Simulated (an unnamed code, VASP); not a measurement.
# Cross-check of EuO between VASP and the unnamed code

Wanted: the spread between two codes on one cell, functional and k mesh.

Main program and level: unnamed code; plane waves, with VASP 6.6.1 beside it; single point at PBEsol.

### 1. The structure

Symmetry: Fm-3m, No. 225, cubic system. The conventional cell has a = 5.144 Å, b = 5.144 Å, c = 5.144 Å, α = 90.00°, β = 90.00°, γ = 90.00°. Nearest to Eu lie 6 O at 2.57 Å. O has 6 Eu at 2.57 Å nearest. Farther neighbours and most contacts between anions are not listed.

### 2. The unnamed code: single point, PBEsol

The unnamed code runs on its default PAW (the set named soft_2) files.

A single point gives forces, pressure and levels at one fixed geometry, so differences don't come from the geometry; what else differs is listed under the comparison.

input.yaml

```yaml
crystal:
  lattice:
    - [0.0, 2.57195, 2.57195]
    - [2.57195, 0.0, 2.57195]
    - [2.57195, 2.57195, 0.0]
  atoms:
    - { symbol: Eu, position: [0.0, 0.0, 0.0], spin: 7.0 }
    - { symbol: O, position: [0.5, 0.5, 0.5] }
hamiltonian:
  xc: pbesol
  pseudopotentials: { kind: paw }
magnetization:
  spin_polarized: true
kpoints:
  mp_grid: { grid: [8, 8, 8] }
scf:
  occupations: { method: gaussian, width: 0.05 }
  n_extra_bands: 9
output:
  forces: true
  stress: true
  eigenvalues: true
```

Started as:

```console
$ dft run input.yaml --threads 2 --pin off --max-ram 4608MiB --backend cpu --events-out ev --progress --plain --runs-dir out
```

Numbers of over 12 decimals in the logs are rounded to 6 here.

Output:

```text
scf.n_extra_bands = 9 over 12 filled bands (N_el = 23.0): the run solves 21 bands
Engine: dft, aarch64-unknown-linux-gnu
Pseudopotentials: kind: paw
Pseudopotential: Eu, paw, valence charge 17, recommended cutoff 420 eV (normal), Eu.paw
Pseudopotential: O, paw, valence charge 6, recommended cutoff 420 eV (normal), O.paw
Functional definition: PBEsol
  exchange = pbesol_x
  correlation = pbesol_c
Crystal: 2 atoms, lattice volume = 34.027 Å³
Basis set: ecut = 420 eV, 645 PW (Γ), exchange–correlation on 50×50×50 points (8 copies of the dense FFT grid, shifted against one another)
Bands: 21, of which v1, the nominal top of the filled ones, is band 12 counted from 1 (11 counted from 0)
Symmetry: 48 space group operations
Space group: Fm-3m (ITA 225), of the structure as read, at distance tolerance 3.2e-5 Å
Magnetic group: BNS 225.116 (UNI 1618), of the structure as read, at distance tolerance 3.2e-5 Å
k-points: 29 of 512
Non-local potential: Eu, projectors of the file, l = 0: 3, l = 1: 2, l = 2: 2, l = 3: 3
Non-local potential: O, projectors of the file, l = 0: 2, l = 1: 2, l = 2: 1
PAW form: soft (Blöchl's): semilocal exchange-correlation on the pseudo side does not see the compensation charge
PAW frozen core: Eu, regenerated for the run's functional, and the local potential with it (the file was generated under x = pbe(κ = 0.804, μ = 0.219515), c = pbe(β = 0.066725))
PAW frozen core: O, regenerated for the run's functional, and the local potential with it (the file was generated under x = pbe(κ = 0.804, μ = 0.219515), c = pbe(β = 0.066725))
PAW one-centre angular grid: Eu, 590 points (default); XC on 64 Gauss nodes
PAW one-centre angular grid: O, 110 points (default); XC on 64 Gauss nodes
Initial density: superposition of atomic densities (chi_scale 0.1, normalization cell)
Starting moments: Σ|m| = 7 μB on 1 of 2 sites
Initial wavefunctions: pseudopotential atomic-orbital guess
Functional: x = pbesol(κ = 0.804, μ = 0.123457), c = pbesol(β = 0.046)
SCF iter   1: F=—  HF=-9228.972335 eV  |F-HF|=—  |Δ(HF+E_count)|=         —  Δρ=6.11e-2 (↑5.87e-2 ↓6.11e-2)  dr2=4.97e0  dr2_m=2.32e-1  M=6.822 μB ∫|m|=6.896 μB  β_m=0.30  ethr=3.10e-3  ⟨swp⟩=5.7  Hψ=5031  notcnv=0  defer=3
Mixer restart at iter 1: flushing history
preconditioner: auto → Kerker (q_TF=auto, 2.556 Å⁻¹)  [metal: Δε(μ)=0.001 eV  Ē_g=14.047 eV  σ=0.050 eV  W_gap=0.01  n_scr=14 (ndim 8)  ℏωp=29.2 eV  f_vac=0.000  D(μ)=5.51/eV (n_scr^D=88)]
spin=Collinear: Kerker preconditioning applied to the charge; magnetization (m = ρ↑ − ρ↓) channel mixes plain (no charge-response kernel on spin).
SCF iter   2: F=—  HF=-9228.208381 eV  |F-HF|=—  |Δ(HF+E_count)|=   7.64e-1  Δρ=3.14e-2 (↑3.14e-2 ↓3.11e-2)  dr2=1.23e0  dr2_m=1.27e-1  M=6.821 μB ∫|m|=6.929 μB  β_m=0.43  ethr=3.10e-3  ⟨swp⟩=2.1  Hψ=2529  notcnv=0  defer=110
SCF iter   3: F=—  HF=-9228.192918 eV  |F-HF|=—  |Δ(HF+E_count)|=   1.55e-2  Δρ=1.96e-2 (↑1.96e-2 ↓1.35e-2)  dr2=1.66e-1  dr2_m=3.37e-2  M=6.842 μB ∫|m|=6.991 μB  β_m=0.72  ethr=3.10e-3  ⟨swp⟩=2.6  Hψ=2263  notcnv=0  defer=117
SCF iter   4: F=—  HF=-9228.419928 eV  |F-HF|=—  |Δ(HF+E_count)|=         —  Δρ=8.82e-3 (↑8.82e-3 ↓3.97e-3)  dr2=4.73e-2  dr2_m=3.61e-3  M=6.908 μB ∫|m|=7.091 μB  β_m=0.72  ethr=7.21e-4  ⟨swp⟩=2.9  Hψ=2478  notcnv=0  defer=115
Mixer restart at iter 4: flushing history
SCF iter   5: F=—  HF=-9228.443766 eV  |F-HF|=—  |Δ(HF+E_count)|=   2.38e-2  Δρ=4.85e-3 (↑4.85e-3 ↓2.30e-3)  dr2=1.72e-2  dr2_m=9.86e-4  M=6.939 μB ∫|m|=7.124 μB  β_m=0.86  ethr=2.05e-4  ⟨swp⟩=3.2  Hψ=2500  notcnv=0  defer=117
SCF iter   6: F=—  HF=-9228.463000 eV  |F-HF|=—  |Δ(HF+E_count)|=   1.92e-2  Δρ=2.70e-3 (↑2.70e-3 ↓1.49e-3)  dr2=5.31e-3  dr2_m=3.98e-4  M=6.967 μB ∫|m|=7.162 μB  β_m=0.84  ethr=7.47e-5  ⟨swp⟩=2.0  Hψ=2274  notcnv=0  defer=117
SCF iter   7: F=—  HF=-9228.464106 eV  |F-HF|=—  |Δ(HF+E_count)|=   1.11e-3  Δρ=1.80e-3 (↑1.80e-3 ↓7.48e-4)  dr2=8.78e-4  dr2_m=2.13e-4  M=6.977 μB ∫|m|=7.175 μB  β_m=0.72  ethr=2.31e-5  ⟨swp⟩=2.3  Hψ=2605  notcnv=0  defer=117
SCF iter   8: F=—  HF=-9228.464270 eV  |F-HF|=—  |Δ(HF+E_count)|=   1.64e-4  Δρ=3.86e-4 (↑3.84e-4 ↓3.86e-4)  dr2=1.33e-4  dr2_m=7.21e-6  M=6.976 μB ∫|m|=7.175 μB  β_m=0.86  ethr=3.82e-6  ⟨swp⟩=2.0  Hψ=2110  notcnv=0  defer=117
SCF iter   9: F=—  HF=-9228.464399 eV  |F-HF|=—  |Δ(HF+E_count)|=   1.29e-4  Δρ=1.04e-4 (↑9.28e-5 ↓1.04e-4)  dr2=1.29e-5  dr2_m=3.15e-7  M=6.975 μB ∫|m|=7.175 μB  β_m=0.93  ethr=5.79e-7  ⟨swp⟩=2.6  Hψ=1794  notcnv=0  defer=117
SCF iter  10: F=—  HF=-9228.466563 eV  |F-HF|=—  |Δ(HF+E_count)|=   2.16e-3  Δρ=6.36e-5 (↑6.36e-5 ↓2.02e-5)  dr2=9.15e-7  dr2_m=3.84e-7  M=6.976 μB ∫|m|=7.176 μB  β_m=0.97  ethr=5.59e-8  ⟨swp⟩=2.1  Hψ=1642  notcnv=0  defer=117
SCF iter  11: F=—  HF=-9228.466564 eV  |F-HF|=—  |Δ(HF+E_count)|=   1.47e-6  Δρ=1.41e-5 (↑1.41e-5 ↓4.17e-6)  dr2=5.07e-8  dr2_m=1.73e-8  M=6.976 μB ∫|m|=7.176 μB  β_m=0.98  ethr=3.98e-9  ⟨swp⟩=2.0  Hψ=1887  notcnv=0  defer=117
SCF iter  12: F=-9228.466564 eV  HF=-9228.466564 eV  |F-HF|=2.10e-9  |Δ(HF+E_count)|=   6.20e-8  Δρ=3.36e-6 (↑3.36e-6 ↓1.61e-6)  dr2=4.43e-9  dr2_m=1.06e-9  M=6.976 μB ∫|m|=7.176 μB  ethr=2.20e-10  ⟨swp⟩=9.1  Hψ=5759  notcnv=0
SCF 1 converged in 12 iterations: F = -9228.466564 eV  dr2 = 4.43e-9
  greatest PAW one-centre occupation: 1.000 electrons in one spin orbital (limit 2), on the Eu atom at site 0 (counted from 0), in its partial waves of l = 0
SCF converged after 12 iterations
Magnetization: 6.9756 μB (14.9878 up, 8.0122 down)
Absolute magnetization: 7.1762 μB (∫|ρ↑−ρ↓|, with the PAW one-centre terms)
Spin contamination: 0.0149 ħ² per cell (⟨S²⟩ above its minimum at these occupations)
Per-site moments (μB) at R_I (Å): [(6.610254, 1.060929), (-0.082387, 1.060929)]
Free energy (F): -9228.466564 eV
Harris-Foulkes:  -9228.466564 eV  (|F-HF|=2.10e-9)
Internal energy: -9228.465181 eV  (E = F + TS)
E sigma→0 (E₀):  -9228.465873 eV
Entropy (-TS):   -0.001383 eV (-0.692 meV/atom)
Fermi energy:    13.871317 eV
--- Per-component energies (eV) ---
  E_band       = 58.652086
  E_kinetic    = 529.694722
  E_local      = -1948.970439  (includes V_loc(G=0)·N_el)
  E_nonlocal   = 516.916278
  E_hartree    = 757.155020
  E_xc         = -251.623346
  E_vxc        = -299.547724  (∫ρ·V_xc dr)
  E_paw        = -6435.467009  (= ΣΔE_a)
  E_vpaw       = -253.755779  (= ΣTr[D̂ρ^β])
  E_aug_tail   = 0.002392  (compensation charges beyond the density's cutoff)
  E_ewald      = -2396.794917
  E_core_change = 0.622119  (= ΣΔE_core)
  E_smearing   = -0.001383  (= −TS)
  E_closure    = 0.000000  (closes the sum)
  Σ components = -9228.466564   (vs F -9228.466564, Δ=0.00e0)
--- Forces (eV/Å), atoms counted from 1 ---
  atom   1  Eu    -0.00000000     0.00000000     0.00000000
  atom   2  O      0.00000000     0.00000000     0.00000000
  max |Σ_I F_I| component: 1.75e-29 eV/Å
--- Stress (GPa, compression-positive) ---
       -9.106457      -0.000000       0.000000
       -0.000000      -9.106457       0.000000
        0.000000       0.000000      -9.106457
  P = ⅓ Tr σ = -9.1065 GPa (-91.065 kbar)
--- Band table (eV; the first three rows and the last of 58) ---
  k-point 0 ↑: bands = [... 8 lower, 13.2193, 13.4157, 13.6364, 13.6364, 13.6364, 13.9343, 13.9343, 13.9343, ... 5 higher]
  k-point 1 ↑: bands = [... 8 lower, 13.2013, 13.5770, 13.5770, 13.6377, 13.7462, 13.8389, 13.8389, 14.2671, ... 5 higher]
  k-point 2 ↑: bands = [... 8 lower, 13.2054, 13.4778, 13.4778, 13.6406, 13.6513, 13.6986, 13.6986, 15.6783, ... 5 higher]
  k-point 28 ↓: bands = [... 8 lower, 16.1472, 16.1472, 18.0436, 18.0436, 18.1623, 18.2335, 18.2391, 18.6512, ... 5 higher]
```

The job ended after 4.6 s (2 threads of Arm Neoverse N1, shared host; peak memory 0.34 GiB).

Reading the cycles: dr2 is the Hartree energy of the density residual (eV), the measure of convergence; HF is the Harris–Foulkes estimate of the energy, which meets the free energy F at convergence.

The run ends at a pressure of -9.11 GPa.

### 3. VASP: single point, PBEsol

The same cell, functional, mesh and smearing now go to VASP, with its own data sets and cutoff.

Lines of VASP's logs that name or quote its potential files are left out.

INCAR

```
SYSTEM = EuO
PREC = Accurate
ENCUT = 520
EDIFF = 1E-05
NELM = 150
ISMEAR = 0
SIGMA = 0.05
LREAL = .FALSE.
ALGO = Normal
GGA = PS
NBANDS = 23
ISPIN = 2
MAGMOM = 7 0
LMAXMIX = 6
AMIX = 0.2
BMIX = 1E-04
AMIX_MAG = 0.8
BMIX_MAG = 1E-04
LORBIT = 11
LWAVE = .FALSE.
LCHARG = .FALSE.
KPAR = 4
```

POSCAR

```
EuO
1.0
    0.0000000000      2.5719500000      2.5719500000
    2.5719500000      0.0000000000      2.5719500000
    2.5719500000      2.5719500000      0.0000000000
Eu O
1 1
Direct
    0.0000000000      0.0000000000      0.0000000000
    0.5000000000      0.5000000000      0.5000000000
```

KPOINTS

```
Automatic mesh
0
Gamma
8 8 8
0 0 0
```

The projector-augmented-wave data sets are Eu and O (PBE family, release 64).

Started as:

```console
$ mpirun -np 4 vasp_std
```

Output:

```text
[banner, memory and clock lines left out]
running    4 mpi-ranks, on    1 nodes
 distrk:  each k-point on    1 cores,    4 groups
 distr:  one band on    1 cores,    1 groups

 POSCAR found type information on POSCAR EuO
 POSCAR found :  2 types and       2 ions
|                                                                             |
|               ----> ADVICE to this user running VASP <----                  |
|                                                                             |
|     You enforced a specific xc type in the INCAR file but a different       |
|     [... a line on the potential file left out ...]
|     I HOPE YOU KNOW WHAT YOU ARE DOING!                                     |
|                                                                             |

 LDA part: xc-table for (Slater+PW92), standard interpolation
 POSCAR, INCAR and KPOINTS ok, starting setup
 FFT: planning ... GRIDC
 FFT: planning ... GRID_SOFT
 FFT: planning ... GRID
 WAVECAR not read
 entering main loop
       N       E                     dE             d eps       ncg     rms          rms(c)
DAV:   1     0.143258142586E+03    0.14326E+03   -0.89272E+03  3772   0.477E+03
DAV:   2    -0.329061105112E+01   -0.14655E+03   -0.12733E+03  3737   0.410E+02
DAV:   3    -0.192399933367E+02   -0.15949E+02   -0.15554E+02  3698   0.106E+02
DAV:   4    -0.214789687276E+02   -0.22390E+01   -0.22145E+01  5011   0.241E+01
DAV:   5    -0.215310859898E+02   -0.52117E-01   -0.52088E-01  3964   0.547E+00    0.301E+01
DAV:   6    -0.228389072406E+02   -0.13078E+01   -0.38351E+00  4269   0.316E+01    0.214E+01
DAV:   7    -0.227276173685E+02    0.11129E+00   -0.10418E+00  3866   0.137E+01    0.160E+01
DAV:   8    -0.226997942205E+02    0.27823E-01   -0.18053E-01  4504   0.563E+00    0.122E+01
DAV:   9    -0.227095263829E+02   -0.97322E-02   -0.29548E-01  3656   0.101E+01    0.654E+00
DAV:  10    -0.226764238514E+02    0.33103E-01   -0.20706E-01  3866   0.836E+00    0.835E-01
DAV:  11    -0.226774425699E+02   -0.10187E-02   -0.80032E-03  4367   0.756E-01    0.545E-01
DAV:  12    -0.226773825677E+02    0.60002E-04   -0.57756E-04  4820   0.200E-01    0.569E-01
DAV:  13    -0.226774691818E+02   -0.86614E-04   -0.23030E-04  3663   0.273E-01    0.571E-01
DAV:  14    -0.226772151637E+02    0.25402E-03   -0.18453E-04  3888   0.214E-01    0.300E-01
DAV:  15    -0.226770691166E+02    0.14605E-03   -0.44042E-04  3827   0.340E-01    0.126E-01
DAV:  16    -0.226770639885E+02    0.51281E-05   -0.76077E-05  4129   0.106E-01
   1 F= -.22677064E+02 E0= -.22676344E+02  d E =-.143929E-02  mag=     6.9691
```

Hardware: 4 MPI ranks of Intel Xeon 6975P-C (Granite Rapids), shared host.

From OUTCAR (step 3):

```text
ion  position               nearest neighbor table
   1  0.000  0.000  0.000-   2 2.57   2 2.57   2 2.57   2 2.57   2 2.57   2 2.57
   2  0.500  0.500  0.500-   1 2.57   1 2.57   1 2.57   1 2.57   1 2.57   1 2.57

  LATTYP: Found a face centered cubic cell.
 ALAT       =     5.1439000000

 Subroutine GETGRP returns: Found 48 space group operations
 (whereof 48 operations were pure point group operations)

The static configuration has the point symmetry O_h .

 Found     29 irreducible k-points:

   k-points           NKPTS =     29   k-points in BZ     NKDIM =     29   number of bands    NBANDS=     23

   dimension x,y,z NGX =    28 NGY =   28 NGZ =   28
   dimension x,y,z NGXF=    56 NGYF=   56 NGZF=   56

   ENCUT  =  520.0 eV  38.22 Ry    6.18 a.u.   6.76  6.76  6.76*2*pi/ulx,y,z

   NELECT =      23.0000    total number of electrons

 k-points in reciprocal lattice and weights: Automatic mesh
   0.00000000  0.00000000  0.00000000       0.002
   0.12500000  0.00000000  0.00000000       0.016
   0.25000000  0.00000000  0.00000000       0.016
   0.37500000  0.00000000  0.00000000       0.016
   0.50000000  0.00000000  0.00000000       0.008
   0.12500000  0.12500000  0.00000000       0.012
   0.25000000  0.12500000  0.00000000       0.047
   0.37500000  0.12500000  0.00000000       0.047
   0.50000000  0.12500000  0.00000000       0.047
[...]
-0.37500000  0.50000000  0.12500000       0.023
  -0.25000000  0.50000000  0.25000000       0.012

 average (electrostatic) potential at core
       1 -38.1933       2 -71.5248

 E-fermi :   4.5198

 spin component 1
 k-point     1 :       0.0000    0.0000    0.0000
  band No.  band energies     occupation
    ...
      9       3.8690      1.00000
     10       4.0121      1.00000
     11       4.2960      1.00000
     12       4.2960      1.00000
     13       4.2960      1.00000
     14       4.5854      0.03188
     15       4.5854      0.03188
     16       4.5854      0.03188
     17       6.0813      0.00000
     18       6.0813      0.00000
    ...

 k-point     2 :       0.1250    0.0000    0.0000
  band No.  band energies     occupation
    ...
     11       4.2354      1.00000
     12       4.2972      1.00000
     13       4.3902      0.99988
     14       4.4899      0.80149
     15       4.4899      0.80149
     16       4.8721      0.00000
     17       6.1358      0.00000
     18       6.4505      0.00000
     19       6.4505      0.00000
     20       8.7947      0.00000
    ...

 k-point     3 :       0.2500    0.0000    0.0000
  band No.  band energies     occupation
    ...
     11       4.1351      1.00000
     12       4.3002      1.00000
     13       4.3027      1.00000
     14       4.3506      1.00000
     15       4.3506      1.00000
     16       6.2905      0.00000
     17       6.4909      0.00000
     18       7.3536      0.00000
     19       7.3536      0.00000
     20       9.9400      0.00000
    ...

 k-point     4 :       0.3750    0.0000    0.0000
  band No.  band energies     occupation
    ...
     11       4.0684      1.00000
     12       4.2582      1.00000
     13       4.2716      1.00000
     14       4.2716      1.00000
     15       4.3032      1.00000
     16       6.5741      0.00000
     17       8.2355      0.00000
     18       8.3655      0.00000
     19       8.3655      0.00000
     20      11.2894      0.00000
    ...

 k-point     5 :       0.5000    0.0000    0.0000
  band No.  band energies     occupation
    ...
     11       4.0465      1.00000
     12       4.2483      1.00000
     13       4.2483      1.00000
     14       4.2546      1.00000
     15       4.3045      1.00000
     16       6.7309      0.00000
     17       8.8355      0.00000
     18       8.8355      0.00000
     19       9.1400      0.00000
     20      12.1169      0.00000
    ...

 k-point     6 :       0.1250    0.1250    0.0000
  band No.  band energies     occupation
    ...
      9       3.8311      1.00000
     10       4.2346      1.00000
     11       4.2346      1.00000
     12       4.2574      1.00000
     13       4.4027      0.99954
     14       4.5213      0.48305
     15       4.5213      0.48305
     16       4.8545      0.00000
     17       5.5572      0.00000
     18       6.8484      0.00000
    ...

  Total       -1.9463088     -1.9463088     -1.9463088     -0.0000000      0.0000000     -0.0000000
  in kB      -91.6441546    -91.6441546    -91.6441546     -0.0000000      0.0000000     -0.0000000
  external PRESSURE =     -91.6441546 kB  Pullay stress =       0.0000000 kB

  energy-cutoff  :      520.00
  volume of cell :       34.03
      direct lattice vectors                 reciprocal lattice vectors
     0.000000000  2.571950000  2.571950000    -0.194405023  0.194405023  0.194405023
     2.571950000  0.000000000  2.571950000     0.194405023 -0.194405023  0.194405023
     2.571950000  2.571950000  0.000000000     0.194405023  0.194405023 -0.194405023

 POSITION                                       TOTAL-FORCE (eV/Angst)
 -----------------------------------------------------------------------------------
      0.00000      0.00000      0.00000         0.000000     -0.000000      0.000000
      2.57195      2.57195      2.57195        -0.000000      0.000000     -0.000000
 -----------------------------------------------------------------------------------
    total drift:                                0.000000      0.000000      0.000000

  FREE ENERGIE OF THE ION-ELECTRON SYSTEM (eV)
  ---------------------------------------------------
  free  energy   TOTEN  =       -22.6770639885 eV

  energy  without entropy=      -22.6756246955  energy(sigma->0) =      -22.67634434

 total charge
# of ion       s       p       d       f       tot
--------------------------------------------------
    1        2.026   5.731   0.396   6.604  14.757
    2        1.550   3.368   0.000   0.000   4.918
--------------------------------------------------
tot          3.576   9.099   0.396   6.604  19.675

 magnetization (x)
# of ion       s       p       d       f       tot
--------------------------------------------------
    1       -0.009  -0.094   0.144   6.553   6.593
    2       -0.004  -0.097   0.000   0.000  -0.102
--------------------------------------------------
tot         -0.014  -0.191   0.144   6.553   6.492

[... 6 further parts left out ...]
```

The cell holds one magnetic atom, so no antiferromagnetic order fits into it. Without U or exact exchange, f electrons of an open shell come out too delocalised. LASPH is off, so gradient terms of the non-spherical density inside the spheres are left out; for open d or f shells this can shift gaps and moments. Oxides and halides of Eu are often magnetic insulators, and a metal at this level, without U or exact exchange, may be an artefact.

### 4. Differences

Known differences besides the potentials themselves: the cutoff is 420 eV in the unnamed code and 520 eV in VASP; the unnamed code makes its cores anew for this functional, VASP keeps those of its PBE data sets; VASP leaves aspherical gradient terms in its spheres out (LASPH is not set), the unnamed code keeps them; site moments are counted in spheres of each program's own size. Total energies have different zeros and are not compared.

The two programs side by side:

| quantity | unnamed code | VASP | difference |
| --- | --- | --- | --- |
| pressure (GPa) | -9.11 | -9.16 | +0.06 |
| pressure without the unnamed code's Pulay correction (GPa) | -9.57 | -9.16 | -0.40 |
| total moment (μB) | 6.98 | 6.97 | +0.01 |
| moment on Eu1 (μB) | 6.61 | 6.59 | +0.02 |
| moment on O2 (μB) | -0.08 | -0.10 | +0.02 |

The unnamed code's pressure holds a Pulay correction of 0.46 GPa; VASP's holds none.

### 5. Results

```
difference in total moment (single point, PBEsol) : 0.0065 μB
```

The difference in total moment is 0.0065 μB (single point, PBEsol). Such differences can come from data sets, numerical settings and the points named under the comparisons, not from the functional's error against experiment.

[Lines on the potential files, build, host, timing and source positions are cut from VASP's logs without a mark.]

[Logs are printed without paths, hosts, clocks, repeated set-up lines and the standing remarks that a program may print on its own settings, such as how far it seeks lower states.]

[Hosts, paths, dates, database ids (printed as entryN), source tags and the programs' standing remarks are cut or masked in the printed files.]
